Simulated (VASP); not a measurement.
# Ba17As8O4 (a cell with a defect) in VASP: further runs

The runs below take Ba17As8O4 (a cell with a defect) through single point, with PBEsol.

All numbers are computed with VASP 6.6.1; they aren't measurements. Logs are shortened: lines on timing, memory, paths and dates and some standing lists are left out, and cuts for length are marked.

## Step 1: The cell of the first run

The cell holds a defect, 29 atoms: a = 10.200 Å, b = 10.200 Å, c = 9.277 Å, α = 105.96°, β = 105.96°, γ = 90.00°.

## Step 2: Single point, PBEsol

The input, INCAR:

```
PREC     = Accurate       # precision mode
ENCUT    = 520            # plane-wave cutoff, eV
EDIFF    = 1E-7           # SCF threshold, eV
ISMEAR   = 0              # smearing method
SIGMA    = 0.01           # smearing width, eV
LREAL    = Auto         
LASPH    = T              # aspherical terms in the spheres
NELM     = 60             # most SCF steps
ALGO     = Normal         # electronic algorithm
ISIF     = 2              # what is computed and relaxed
LWAVE    = F              # write WAVECAR
LCHARG   = F              # write CHGCAR
GGA      = PS             # functional
NELECT   = 232.0        
NBANDS   = 137            # bands
```

The input, KPOINTS:

```
Automatic mesh
0
Gamma
  1 1 1
  0.25 0.25 0.25
```

The input, POSCAR:

```
Ba17As8O4
1.0
    0.0000000000    -10.2004080000      0.0000000000
   10.2004080000      0.0000000000      0.0000000000
   -2.5501020000      2.5501020000      8.5473507000
Ba As O
17 8 4
Direct
    0.3309412119      0.3332838023      0.3458887722
    0.2134225065      0.1908995195      0.6777668645
    0.2302369928     -0.0042000995     -0.0196094970
   -0.0002748545      0.2566394863     -0.0054649216
    0.3139015926      0.8488035546      0.3386273823
    0.1786627449      0.6545413583      0.6450264435
    0.2669949067      0.5058809378      0.0114503471
   -0.0059529306      0.7315800962     -0.0228907986
    0.8491391429      0.3850701148      0.3323550470
    0.6128210584      0.1466040081      0.6758889601
    0.7652775886     -0.0022823527      0.0104567310
    0.5148540519      0.2443318013      0.0517750911
    0.8418018856      0.7788675764      0.3281252448
    0.6373008725      0.6785094456      0.6327991972
    0.7318853704      0.4866777704     -0.0536948389
    0.5043730527      0.7643959931      0.0201336166
    0.8673609568      0.1226055511      0.4981489224
    0.4289766841      0.4454522407      0.7235099386
    0.0673363756      0.0799058344      0.2803642080
    0.4291002247      0.9291076328      0.7378059217
    0.0721438357      0.5636998731      0.2628816937
    0.9543182971      0.4296081751      0.7144378608
    0.5563504936      0.0630991415      0.2913237950
    0.9137036076      0.9292170654      0.7209836308
    0.5735335782      0.5617126216      0.2645191289
    0.2545780639      0.2495698599     -0.0067706833
    0.2535626120      0.7621961427      0.0316488432
    0.7439657286      0.2505732201     -0.0071487588
    0.7593525536      0.7501755228      0.0295294800
```

Potentials or basis: VASP PAW PBE potentials, release 64 (Ba_sv, As, O).

Command:

```console
> cat potpaw_PBE.64/Ba_sv/POTCAR potpaw_PBE.64/As/POTCAR potpaw_PBE.64/O/POTCAR > POTCAR
> mpirun -np 1 vasp_std > vasp.out
```

OUTCAR:

```text
PREC = Accurate
   ENCUT = 520
   EDIFF = 1E-7
   ISMEAR = 0
   LREAL = Auto
   LASPH = T
   NELM = 60
   ISIF = 2
   GGA = PS
   NELECT = 232.0

 ion  position               nearest neighbor table
   1  0.331  0.333  0.346-  26 3.02  18 3.23  19 3.54  21 3.60  23 3.61  12 3.64  25 3.76   7 3.88
                             4 3.90   3 4.01   2 4.18   6 4.27  14 4.42  10 4.43
   2  0.213  0.191  0.678-  26 2.73  18 3.26  19 3.43  17 3.44  20 3.52  22 3.62   7 3.72   3 3.83
                            12 3.86   4 4.03  10 4.10   1 4.18   5 4.34
   3  0.230  0.996  0.980-  27 2.55  26 2.57  20 3.36  24 3.39  19 3.53   4 3.55   8 3.60  12 3.65
                            16 3.67  23 3.67   2 3.83   5 3.90   6 3.90   1 4.01
   4  1.000  0.257  0.995-  26 2.60  28 2.61  21 3.35  22 3.46  19 3.52  24 3.53   3 3.55  15 3.62
                            11 3.62   7 3.67   9 3.78   1 3.90   2 4.03  10 4.16  17 4.24
   5  0.314  0.849  0.339-  27 2.63  20 3.42  19 3.48  23 3.49  21 3.60  16 3.87   7 3.88   8 3.89
                             3 3.90  10 4.22   2 4.34  14 4.36   6 4.38
   6  0.179  0.655  0.645-  21 3.27  27 3.31  18 3.38  22 3.54  20 3.55   3 3.90   8 3.94   7 3.98
                            16 3.99   9 4.19   1 4.27  13 4.31   5 4.38  14 4.72
   7  0.267  0.506  0.011-  26 2.57  27 2.58  25 3.29  21 3.40  18 3.43  22 3.52  16 3.55   8 3.62
                             4 3.67  12 3.70   2 3.72   1 3.88   5 3.88   6 3.98
   8  0.994  0.732  0.977-  27 2.56  29 2.57  22 3.30  21 3.45  24 3.46  15 3.56  11 3.58   3 3.60
                             7 3.62  19 3.80   5 3.89  13 3.89   6 3.94  14 4.05
   9  0.849  0.385  0.332-  28 2.95  21 3.22  22 3.31  25 3.35  17 3.42  12 3.68   4 3.78  19 3.83
                            15 3.88  13 4.03  11 4.17   6 4.19  14 4.49
  10  0.613  0.147  0.676-  28 2.77  20 3.17  23 3.31  17 3.41  18 3.57  15 3.65  12 3.76  11 3.78
                            24 3.78   2 4.10   4 4.16   5 4.22   1 4.43  14 4.69
  11  0.765  0.998  0.010-  29 2.58  28 2.63  19 3.33  24 3.35   8 3.58  20 3.59  16 3.61  12 3.61
                             4 3.62  23 3.72  10 3.78  14 3.97  13 4.08   9 4.17  17 4.17
  12  0.515  0.244  0.052-  28 2.55  26 2.56  23 3.21  25 3.25  11 3.61  20 3.61   1 3.64   3 3.65
                             9 3.68   7 3.70  10 3.76  15 3.81   2 3.86
  13  0.842  0.779  0.328-  29 2.60  21 3.28  25 3.34  17 3.40  24 3.41  16 3.79  15 3.83   8 3.89
                             9 4.03  11 4.08  14 4.27   6 4.31
  14  0.637  0.679  0.633-  25 3.17  20 3.43  24 3.57  18 3.60  15 3.85  11 3.97   8 4.05  16 4.06
                            13 4.27   5 4.36   1 4.42   9 4.49  10 4.69   6 4.72
  15  0.732  0.487  0.946-  28 2.56  29 2.58  18 3.16  22 3.48   8 3.56   4 3.62  25 3.65  10 3.65
                            16 3.70  21 3.80  12 3.81  13 3.83  14 3.85   9 3.88
  16  0.504  0.764  0.020-  29 2.58  27 2.59  23 3.31  20 3.40  25 3.41   7 3.55  18 3.56  11 3.61
                             3 3.67  15 3.70  13 3.79   5 3.87   6 3.99  14 4.06
  17  0.867  0.123  0.498-  24 3.18  23 3.18  22 3.19  19 3.20  13 3.40  10 3.41   9 3.42   2 3.44
                            11 4.17   4 4.24
  18  0.429  0.445  0.724-  15 3.16   1 3.23   2 3.26   6 3.38   7 3.43  16 3.56  10 3.57  14 3.60

  19  0.067  0.080  0.280-  17 3.20  11 3.33   2 3.43   5 3.48   4 3.52   3 3.53   1 3.54   8 3.80
                             9 3.83
  20  0.429  0.929  0.738-  10 3.17   3 3.36  16 3.40   5 3.42  14 3.43   2 3.52   6 3.55  11 3.59
[... 207 lines left out ...]
  Thomas-Fermi vector in A             =   2.180862
   LORBIT       =      0    0 simple, 1 ext, 2 COOP (PROOUT), +10 PAW based schemes
   GGA     = PS    functional components
   LHFCALC =     F    Hartree Fock is set to
   AEXX    =    0.0000 exact exchange contribution
   IVDW    =     0    specifies the selected vdW correction
   LEPSILON=     F    determine dielectric tensor
   LRPA    =     F    only Hartree local field effects (RPA)
 non-spin polarized calculation
 Gauss-broadening in eV      SIGMA  =   0.01
  energy-cutoff  :      520.00
  volume of cell :      889.34
 maximum number of plane-waves:     23944
 NGX is ok and might be reduce to    80
   NGX = 37   NGY = 37   NGZ = 35

 number of electron     231.9999989 magnetization

 Free energy of the ion-electron system (eV)
  ---------------------------------------------------
  ext. energy  EPLUGINS =         0.00000000
  ---------------------------------------------------
  free energy    TOTEN  =      -146.60008797 eV

  energy without entropy =     -146.60008797  energy(sigma->0) =     -146.60008797

 E-fermi :   2.4345     XC(G=0):  -9.1911

 val. band max:        2.3764872100   @ k =   0.2500   0.2500   0.2500
 cond. band min:       3.8184052283   @ k =   0.2500   0.2500   0.2500
 fundamental gap:      1.4419180183
 Fermi energy:         2.4344580652

 k-point     1 :       0.2500    0.2500    0.2500
  band No.  band energies     occupation
      1     -25.0163      2.00000
      2     -25.0014      2.00000
      3     -24.9952      2.00000
      4     -24.9390      2.00000
      5     -24.9310      2.00000
      6     -24.9077      2.00000
[... 120 lines left out ...]
    127       4.8579      0.00000
    128       4.9410      0.00000
 [bands above 128 left out]

------------------------ aborting loop because EDIFF is reached ----------------------------------------

  FORCE on cell =-STRESS in cart. coord.  units (eV):
  Direction    XX          YY          ZZ          XY          YZ          ZX
  --------------------------------------------------------------------------------------
  -------------------------------------------------------------------------------------
  Total        4.4087307      3.3355027     -0.6638382     -0.3171283     -0.2791271      0.6626992
  in kB        7.9425058      6.0090424     -1.1959313     -0.5713194     -0.5028586      1.1938793
  external PRESSURE =       4.2518723 kB  Pullay stress =       0.0000000 kB

 VOLUME and BASIS-vectors are now :
 -----------------------------------------------------------------------------
  energy-cutoff  :      520.00
  volume of cell :      889.34
      direct lattice vectors                 reciprocal lattice vectors
     0.000000000-10.200408000  0.000000000     0.000000000 -0.098035294  0.029248829
    10.200408000  0.000000000  0.000000000     0.098035294  0.000000000  0.029248829
    -2.550102000  2.550102000  8.547350700     0.000000000  0.000000000  0.116995316

 POSITION                                       TOTAL-FORCE (eV/Angst)
 -----------------------------------------------------------------------------------
      2.51758     -2.49368      2.95643        -0.005245      0.005821      0.007878
      0.21888     -0.44862      5.79311        -0.009846     -0.025949     -0.060271
      7.65747      0.15158      8.37974         0.010768      0.031150     -0.053346
      0.08166     -7.66144      8.50064         0.012683     -0.002573     -0.010305
      7.79461     -2.33839      2.89437        -0.005345      0.010783      0.106917
      5.03171     -0.17755      5.51327         0.020548      0.010463      0.005338
[... 21 lines left out ...]
      0.02408     -5.05688      8.48625        -0.017700     -0.020105      0.015620
      7.57679     -7.67040      0.25240         0.008680      0.020295     -0.001619
 -----------------------------------------------------------------------------------
    total drift:                               -0.003159     -0.011784      0.018982

  FREE ENERGIE OF THE ION-ELECTRON SYSTEM (eV)
  ---------------------------------------------------
  free  energy   TOTEN  =      -146.6000879734 eV

  energy  without entropy=     -146.6000879734  energy(sigma->0) =     -146.60008797
```

stdout:

```text
POSCAR found type information on POSCAR BaAsO
 POSCAR found :  3 types and      29 ions
 scaLAPACK will be used
 -----------------------------------------------------------------------------
|                                                                             |
|                                                                             |
|     You enforced a specific xc type in the INCAR file but a different       |
|     I HOPE YOU KNOW WHAT YOU ARE DOING!                                     |
|                                                                             |
 -----------------------------------------------------------------------------

 LDA part: xc-table for (Slater+PW92), standard interpolation
 POSCAR, INCAR and KPOINTS ok, starting setup
 FFT: planning ... GRIDC
 FFT: planning ... GRID_SOFT
 FFT: planning ... GRID
 WAVECAR not read
 entering main loop
 the old and the new charge density differ
 old charge density:   234.00000 new  232.00000
    0.252E+01
```

Run time: 4.2 min. Hardware: 1 thread of Intel Xeon Platinum 8488C (Sapphire Rapids), shared host; peak memory 0.87 GiB.

What came out:

| Item | Value |
| --- | --- |
| Free energy | -146.6001 eV |
| Largest force | 0.110 eV/Å |

Forces on the atoms (eV/Å):
```
Ba  -0.005  0.006  0.008
Ba  -0.010 -0.026 -0.060
Ba   0.011  0.031 -0.053
Ba   0.013 -0.003 -0.010
Ba  -0.005  0.011  0.107
Ba   0.021  0.010  0.005
Ba  -0.002 -0.020 -0.004
Ba  -0.018  0.005 -0.083
Ba   0.004 -0.004  0.009
Ba   0.004  0.018 -0.041
Ba   0.022 -0.012  0.000
Ba  -0.038  0.008  0.074
Ba  -0.024 -0.014  0.106
Ba  -0.003 -0.011  0.019
Ba   0.015  0.008 -0.094
Ba   0.025 -0.001 -0.020
Ba   0.000  0.006 -0.004
As   0.006 -0.008 -0.006
As  -0.004 -0.024  0.001
As  -0.012  0.011 -0.007
As   0.007 -0.018  0.002
As   0.028  0.007  0.015
As  -0.007  0.017 -0.006
As  -0.026 -0.010  0.009
As   0.009  0.015  0.006
O    0.013  0.014  0.010
O   -0.016 -0.016  0.002
O   -0.018 -0.020  0.016
O    0.009  0.020 -0.002
```

Levels at points of the mesh, in eV from the Fermi level:
```tsv
k point	band 112	band 113	band 114	band 115	band 116	band 117	band 118	band 119	band 120	band 121
(0.25, 0.25, 0.25)	-0.32	-0.29	-0.25	-0.19	-0.06	1.38	1.58	1.68	1.78	1.85
```

Caveat: the k points lie up to 0.74 Å⁻¹ apart; the cell carries a net charge on a neutralising background, which shifts energy and pressure; the cell is charged against a uniform background, so pressure and absolute levels hang on convention; the PAW data sets were made with another functional, which shifts forces and pressure a little; spin-orbit coupling is left out, which moves the levels of the heavy elements.

[end of part 1 of 2]
